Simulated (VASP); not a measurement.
Given:

```
Sn
1.0
    0.00000     3.23763     3.23763
    3.23763     0.00000     3.23763
    3.23763     3.23763     0.00000
Sn
2
Cartesian
  0.00000   0.00000   0.00000
  1.61881   1.61881   1.61881
```

The numbers are results of LDA (Ceperley-Alder, Perdew-Zunger), VASP's LDA PAW potentials (set 64) (plane waves; VASP), not measurements. Numerical set-up: 520 eV cut-off, 10×10×10 Γ-centred mesh, first-order Methfessel-Paxton smearing of 0.10 eV, potentials Sn_d.

Q: Give the energy at these volumes per atom, relative to the lowest: 31.92, 32.94, 33.96, 34.98, 35.99 Å³.

A: 19.0, 4.3, 0.0, 4.1, 15.2 meV/atom. A third-order Birch-Murnaghan fit gives B0 = 44.4 GPa and B0′ = 5.4.

Measured: bulk modulus 42.8 GPa at 0 K (computed value off by +3.8 %), as given by Daniel Mejia-Rodriguez et al., Physical Review B (2018), arXiv:1807.09216 [0 K value with the zero-point phonon effect removed]; a 6.477 Å at 0 K (computed value off by -0.0 %), as given by Daniel Mejia-Rodriguez et al., Physical Review B (2018), arXiv:1807.09216 [static lattice: zero-point anharmonic expansion removed].

The compound is Sn in the diamond structure, grey tin, stable below 13 °C. It was relaxed first.
